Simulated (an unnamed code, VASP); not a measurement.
# Cross-check of Te2W between VASP and the unnamed code

One calculation is typed for both programs; each brings its own data sets. How far apart do they land? The cell is taken from a series of runs on this material, whose earlier steps may have relaxed, scaled, displaced or heated it; both programs get it as it stands.

Calculated with the unnamed code; plane waves, with VASP 6.6.1 beside it; PBEsol.

**1. The structure**

Symmetry: P-6m2, No. 187, hexagonal system. The conventional cell has a = 3.495 Å, b = 3.495 Å, c = 17.386 Å, α = 90.00°, β = 90.00°, γ = 120.00°. Nearest to Te lie 3 W at 2.71 Å. W has 6 Te at 2.71 Å nearest. Farther neighbours and most contacts between anions are not listed.

Coordinates:

```
Te W
1.0
     3.49514    0.00000    0.00000
    -1.74757    3.02688    0.00000
     0.00000    0.00000   17.38644
Te W
2 1
Cartesian
  0.0000 2.0179 15.5756
  0.0000 2.0179 1.8108
  0.0000 0.0000 0.0000
```

**2. VASP: relaxation of cell and atoms, PBEsol**

The relaxed volume is the usual yardstick between codes: in a stiff, nearly cubic crystal its relative difference is about their pressure difference at one cell divided by the bulk modulus.

Lines of VASP's logs that name or quote its potential files are left out.

Input file INCAR:

```
SYSTEM = Te2W
PREC = Accurate
ENCUT = 600
EDIFF = 1E-07
NELM = 120
ISMEAR = 0
SIGMA = 0.01
LREAL = .FALSE.
ALGO = Normal
GGA = PS
NBANDS = 15
LASPH = .TRUE.
LORBIT = 11
LWAVE = .FALSE.
LCHARG = .FALSE.
ISIF = 3
IBRION = 2
NSW = 80
EDIFFG = -0.005
GGA_COMPAT = .FALSE.
NELMIN = 4
EFERMI = MIDGAP
KPAR = 2
```

Input file POSCAR:

```
Te2W
1.0
    3.4951361658      0.0000000000      0.0000000000
   -1.7475680829      3.0268767093      0.0000000000
    0.0000000000      0.0000000000     17.3864434872
Te W
2 1
Direct
    0.3333333333      0.6666666667      0.8958473810
    0.3333333333      0.6666666667      0.1041526190
    0.0000000000      0.0000000000      0.0000000000
```

Input file KPOINTS:

```
Automatic mesh
0
Gamma
9 9 2
0 0 0
```

Potentials, in the order of the species: Te and W (PBE family, release 64).

Command:

```sh
> mpirun -np 2 vasp_std
```

Numbers of over 12 decimals in the logs are rounded to 6 here.

The log of the run:

```text
[banner, memory and clock lines left out]
running    2 mpi-ranks, on    1 nodes
 distrk:  each k-point on    1 cores,    2 groups
 distr:  one band on    1 cores,    1 groups

 POSCAR found type information on POSCAR TeW
 POSCAR found :  2 types and       3 ions
|                                                                             |
|               ----> ADVICE to this user running VASP <----                  |
|                                                                             |
|     You enforced a specific xc type in the INCAR file but a different       |
|     [... a line on the potential file left out ...]
|     I HOPE YOU KNOW WHAT YOU ARE DOING!                                     |
|                                                                             |

 LDA part: xc-table for (Slater+PW92), standard interpolation
 POSCAR, INCAR and KPOINTS ok, starting setup
 FFT: planning ... GRIDC
 FFT: planning ... GRID_SOFT
 FFT: planning ... GRID
 WAVECAR not read
 entering main loop
       N       E                     dE             d eps       ncg     rms          rms(c)
DAV:   1     0.104855084871E+03    0.10486E+03   -0.64172E+03   720   0.990E+02
DAV:   2    -0.115651290681E+02   -0.11642E+03   -0.10776E+03  1086   0.171E+02
DAV:   3    -0.216094467313E+02   -0.10044E+02   -0.99036E+01  1035   0.543E+01
DAV:   4    -0.218683709208E+02   -0.25892E+00   -0.25850E+00   951   0.105E+01
DAV:   5    -0.218744659144E+02   -0.60950E-02   -0.60947E-02  1207   0.151E+00    0.204E+01
DAV:   6    -0.213131227069E+02    0.56134E+00   -0.15402E+00  1014   0.746E+00    0.932E+00
DAV:   7    -0.211995567739E+02    0.11357E+00   -0.10908E+00   888   0.678E+00    0.404E+00
DAV:   8    -0.210975506591E+02    0.10201E+00   -0.20497E-01   875   0.350E+00    0.875E-01
DAV:   9    -0.210963948503E+02    0.11558E-02   -0.49337E-02   930   0.129E+00    0.398E-01
DAV:  10    -0.210952719989E+02    0.11229E-02   -0.35300E-03   881   0.408E-01    0.169E-01
DAV:  11    -0.210951147083E+02    0.15729E-03   -0.75626E-04   909   0.166E-01    0.101E-01
DAV:  12    -0.210951007289E+02    0.13979E-04   -0.30003E-04   930   0.104E-01    0.780E-02
DAV:  13    -0.210949315039E+02    0.16922E-03   -0.26059E-04   888   0.796E-02    0.205E-02
DAV:  14    -0.210949070126E+02    0.24491E-04   -0.28092E-05   825   0.319E-02    0.997E-03
DAV:  15    -0.210949849383E+02   -0.77926E-04   -0.12421E-05   818   0.191E-02    0.175E-02
DAV:  16    -0.210950680976E+02   -0.83159E-04   -0.93394E-06   846   0.122E-02    0.510E-03
DAV:  17    -0.210951160772E+02   -0.47980E-04   -0.12385E-06   868   0.486E-03    0.492E-03
DAV:  18    -0.210951484240E+02   -0.32347E-04   -0.19052E-06   825   0.722E-03    0.485E-03
DAV:  19    -0.210951568832E+02   -0.84592E-05   -0.33829E-07   847   0.259E-03    0.289E-03
DAV:  20    -0.210951586682E+02   -0.17850E-05   -0.56712E-08   689   0.915E-04    0.113E-03
DAV:  21    -0.210951590705E+02   -0.40230E-06   -0.23584E-08   675   0.780E-04    0.347E-04
DAV:  22    -0.210951591851E+02   -0.11462E-06   -0.48508E-09   626   0.427E-04    0.442E-04
DAV:  23    -0.210951592620E+02   -0.76858E-07   -0.45922E-09   598   0.328E-04
   1 F= -.21095159E+02 E0= -.21095159E+02  d E =-.210952E+02
[...]
2 F= -.21094462E+02 E0= -.21094462E+02  d E =0.697647E-03
[...]
3 F= -.21095376E+02 E0= -.21095376E+02  d E =-.216317E-03
[...]
4 F= -.21095376E+02 E0= -.21095376E+02  d E =-.216266E-03
 curvature:  -0.16 expect dE=-0.362E-05 dE for cont linesearch -0.534E-09
 trial: gam= 0.01564 g(F)=  0.483E-05 g(S)=  0.175E-04 ort = 0.207E-05 (trialstep = 0.865E+00)
 search vector abs. value=  0.227E-04
 bond charge predicted
       N       E                     dE             d eps       ncg     rms          rms(c)
DAV:   1    -0.210954030324E+02   -0.27475E-04   -0.71169E-04   748   0.153E-01    0.258E-02
DAV:   2    -0.210953919531E+02    0.11079E-04   -0.21572E-05   811   0.299E-02    0.114E-02
DAV:   3    -0.210953887711E+02    0.31820E-05   -0.51270E-06   825   0.139E-02    0.457E-03
DAV:   4    -0.210953874736E+02    0.12975E-05   -0.13219E-06   874   0.624E-03    0.366E-03
DAV:   5    -0.210953870537E+02    0.41987E-06   -0.94372E-07   867   0.526E-03    0.193E-03
DAV:   6    -0.210953869871E+02    0.66578E-07   -0.98045E-08   605   0.180E-03
   5 F= -.21095387E+02 E0= -.21095387E+02  d E =-.114594E-04
 trial-energy change:   -0.000011  1 .order   -0.000012   -0.000019   -0.000004
 step:   1.2084(harm=  1.1235)  dis= 0.00037  next Energy=   -21.095388 (dE=-0.123E-04)
 reached required accuracy - stopping structural energy minimisation
```

From OUTCAR (step 2):

```text
ion  position               nearest neighbor table
   1  0.333  0.667  0.896-   3 2.71   3 2.71   3 2.71   2 3.62
   2  0.333  0.667  0.104-   3 2.71   3 2.71   3 2.71   1 3.62
   3  0.000  0.000  0.000-   1 2.71   2 2.71   1 2.71   2 2.71   1 2.71   2 2.71

  LATTYP: Found a hexagonal cell.
 ALAT       =     3.4951361658
 C/A-ratio  =     4.9744681358

 Subroutine GETGRP returns: Found 12 space group operations
 (whereof 12 operations were pure point group operations)

The static configuration has the point symmetry D_3h.

 Found     24 irreducible k-points:

   k-points           NKPTS =     24   k-points in BZ     NKDIM =     24   number of bands    NBANDS=     15

   dimension x,y,z NGX =    28 NGY =   28 NGZ =  140
   dimension x,y,z NGXF=    56 NGYF=   56 NGZF=  280

   ENCUT  =  600.0 eV  44.10 Ry    6.64 a.u.   6.98  6.98 34.73*2*pi/ulx,y,z

   NELECT =      18.0000    total number of electrons

 k-points in reciprocal lattice and weights: Automatic mesh
   0.00000000  0.00000000  0.00000000       0.006
   0.11111111 -0.00000000  0.00000000       0.037
   0.22222222 -0.00000000  0.00000000       0.037
   0.33333333  0.00000000  0.00000000       0.037
   0.44444444 -0.00000000  0.00000000       0.037
   0.11111111  0.11111111  0.00000000       0.037
   0.22222222  0.11111111  0.00000000       0.074
   0.33333333  0.11111111  0.00000000       0.074
   0.44444444  0.11111111  0.00000000       0.037
[...]
0.33333333  0.22222222  0.50000000       0.074
   0.33333333  0.33333333  0.50000000       0.012

 average (electrostatic) potential at core
       1 -93.8928       2 -93.8928       3 -45.1397

 E-fermi :   0.6488

 k-point     1 :       0.0000    0.0000    0.0000
  band No.  band energies     occupation
    ...
      5      -1.7502      2.00000
      6      -1.7502      2.00000
      7      -0.7968      2.00000
      8      -0.7968      2.00000
      9      -0.5844      2.00000
     10       3.3497      0.00000
     11       3.3497      0.00000
     12       3.6405      0.00000
     13       3.6405      0.00000
     14       4.0618      0.00000
    ...

 k-point     2 :       0.1111   -0.0000    0.0000
  band No.  band energies     occupation
    ...
      5      -2.2202      2.00000
      6      -1.5923      2.00000
      7      -1.0556      2.00000
      8      -0.8213      2.00000
      9      -0.5948      2.00000
     10       2.6809      0.00000
     11       2.7644      0.00000
     12       3.2713      0.00000
     13       3.5449      0.00000
     14       4.3810      0.00000
    ...

 k-point     3 :       0.2222   -0.0000    0.0000
  band No.  band energies     occupation
    ...
      5      -2.9436      2.00000
      6      -1.5993      2.00000
      7      -1.2350      2.00000
      8      -1.1742      2.00000
      9      -0.8163      2.00000
     10       1.7463      0.00000
     11       2.4858      0.00000
     12       2.5825      0.00000
     13       3.8828      0.00000
     14       4.8706      0.00000
    ...

  Total       -0.0035357     -0.0035357      0.0051141      0.0000000      0.0000000      0.0000000
  in kB       -0.0308806     -0.0308806      0.0446655      0.0000000      0.0000000      0.0000000
  external PRESSURE =      -0.0056986 kB  Pullay stress =       0.0000000 kB

  energy-cutoff  :      600.00
  volume of cell :      183.44
      direct lattice vectors                 reciprocal lattice vectors
     3.491471857  0.000000000  0.000000000     0.286412161  0.165360138  0.000000000
    -1.745735928  3.023703324  0.000000000    -0.000000000  0.330720277  0.000000000
    -0.000000000 -0.000000000 17.376309343    -0.000000000 -0.000000000  0.057549620

 POSITION                                       TOTAL-FORCE (eV/Angst)
 -----------------------------------------------------------------------------------
     -0.00000      2.01580     15.56692        -0.000000      0.000000     -0.002150
     -0.00000      2.01580      1.80939        -0.000000     -0.000000      0.002150
      1.74574      3.02370      0.00000         0.000000      0.000000      0.000000
 -----------------------------------------------------------------------------------
    total drift:                                0.000000     -0.000000     -0.000000

  FREE ENERGIE OF THE ION-ELECTRON SYSTEM (eV)
  ---------------------------------------------------
  free  energy   TOTEN  =       -21.0953869871 eV

  energy  without entropy=      -21.0953869871  energy(sigma->0) =      -21.09538699

 reached required accuracy - stopping structural energy minimisation

 total charge
# of ion       s       p       d       tot
------------------------------------------
    1        1.381   2.003   0.070   3.453
    2        1.381   2.003   0.070   3.453
    3        0.513   0.536   4.201   5.250
--------------------------------------------------
tot          3.275   4.541   4.341  12.157

[... 3 further parts left out ...]
```

CONTCAR:

```
Te2W
   1.00000000000000
     3.4914718565888019    0.0000000000000000    0.0000000000000000
    -1.7457359282944009    3.0237033244356821    0.0000000000000000
    -0.0000000000000000   -0.0000000000000000   17.3763093434249072
  Te              W
     2     1
Direct
     0.3333333332999970    0.6666666667000030    0.8958703658672205
     0.3333333332999970    0.6666666667000030    0.1041296341327795
     1.0000000000000000    1.0000000000000000    0.0000000000000000
```

The run keeps the 12 symmetry operations of its start, so it cannot find a distortion of lower symmetry.

**3. The unnamed code: relaxation of cell and atoms, PBEsol**

The unnamed code runs on its default PAW (the set named soft_2) files.

The same cell, functional and mesh now go to the unnamed code, which takes its cutoff from its data sets.

Input file input.yaml:

```yaml
crystal:
  lattice:
    - [3.4951361658, 0.0, 0.0]
    - [-1.7475680829, 3.0268767093, 0.0]
    - [0.0, 0.0, 17.3864434872]
  atoms:
    - { symbol: Te, position: [0.3333333333, 0.6666666667, 0.895847381] }
    - { symbol: Te, position: [0.3333333333, 0.6666666667, 0.104152619] }
    - { symbol: W, position: [0.0, 0.0, 0.0] }
kpoints:
  mp_grid: { grid: [9, 9, 2] }
hamiltonian:
  xc: pbesol
scf:
  occupations: { method: fixed }
output:
  forces: true
  stress: true
  eigenvalues: true
relax:
  adjacent_minimum: "off"
  f_tol: 0.001
  max_steps: 60
  cell: { stress_tol: 0.01 }
```

Command:

```sh
> dft run input.yaml --threads 16 --pin off --max-ram 61440MiB --backend cuda --events-out ev --progress --plain --runs-dir out --max-vram 78GiB
```

The log of the run:

```text
Engine: dft, aarch64-unknown-linux-gnu
Pseudopotentials: kind: paw
Pseudopotential: Te, paw, valence charge 16, recommended cutoff 420 eV (normal), Te.paw
Pseudopotential: W, paw, valence charge 14, recommended cutoff 420 eV (normal), W.paw
Functional definition: PBEsol
  exchange = pbesol_x
  correlation = pbesol_c
device memory: the entry about to start is reckoned to put 1.9 GiB on a device that reports 121.7 GiB free (of which the cap on the GPU budget leaves the run 78.0 GiB)
GPU FFT provider: cuFFT
GPU libraries: cuBLAS 13.8.1, cuFFT 12.4.0, cuSOLVER 12.3.2
GPU matrix products: emulated (plane waves: as basis.precision tells), large ones in fixed point in workspaces of 1.00 GiB
Crystal: 3 atoms, lattice volume = 183.937 Å³
Basis set: ecut = 420 eV, 3581 PW (Γ), exchange–correlation on 48×48×240 points (8 copies of the dense FFT grid, shifted against one another)
[...]
k-points: 24 of 162 (time reversal used)
[...]
SCF 2 converged in 6 iterations: F = -24059.780033 eV  dr2 = 8.65e-13
[...]
SCF converged after 6 iterations
[...]
- [3.495136, 0.0, 0.0]
    - [-1.747568, 3.026877, 0.0]
    - [0.0, 0.0, 17.3864434872]
  atoms:
    - { symbol: Te, position: [0.333333, 0.666667, 0.895847] }
    - { symbol: Te, position: [0.333333, 0.666667, 0.104153] }
    - { symbol: W, position: [0.0, -2.878355989888598e-17, 0.0] }
```

Wall time 1.7 s (1 × NVIDIA GB200 (shared by up to 2 runs) with 16 threads of Arm Neoverse V2, shared host); peak memory 1.1 GiB.

**4. Differences**

Known differences besides the potentials themselves: fixed occupations in the unnamed code, narrow Gaussian smearing in VASP; the data sets hold 46 valence electrons in the unnamed code (on its default PAW (the set named soft_2) files) and 18 in VASP; the cutoff is 420 eV in the unnamed code and 600 eV in VASP; the unnamed code makes its cores anew for this functional, VASP keeps those of its PBE data sets. Total energies have different zeros and are not compared.

Both answers:

| quantity | unnamed code | VASP | difference |
| --- | --- | --- | --- |
| volume (Å³) | 183.94 | 183.44 | +0.27 % |
| edge a after relaxation, in the typed setting (Å) | 3.495 | 3.491 | +0.10 % |
| edge c after relaxation, in the typed setting (Å) | 17.386 | 17.376 | +0.06 % |

**5. Outcome**

- difference in volume (relaxation of cell and atoms, PBEsol): 0.27 %

**Reading.** The difference in volume is 0.27 % (relaxation of cell and atoms, PBEsol), within the 1.2 % picked in this series as the mark of a large difference, as far as the stopping tolerances let one tell. The data sets hold unlike numbers of valence electrons (46 in the unnamed code and 18 in VASP), so part of the differences may come from the potentials. 1 further pair of this series is not shown here. How closely two codes agree says nothing of how well the functional describes the real material.

[Lines on the potential files, build, host, timing and source positions are cut from VASP's logs without a mark.]

[Logs are printed without paths, hosts, clocks, repeated set-up lines and the standing remarks that a program may print on its own settings, such as how far it seeks lower states.]

[Hosts, paths, dates, database ids (printed as entryN), source tags and the programs' standing remarks are cut or masked in the printed files.]

[VASP runs that did not converge can be left out without a line of their own.]
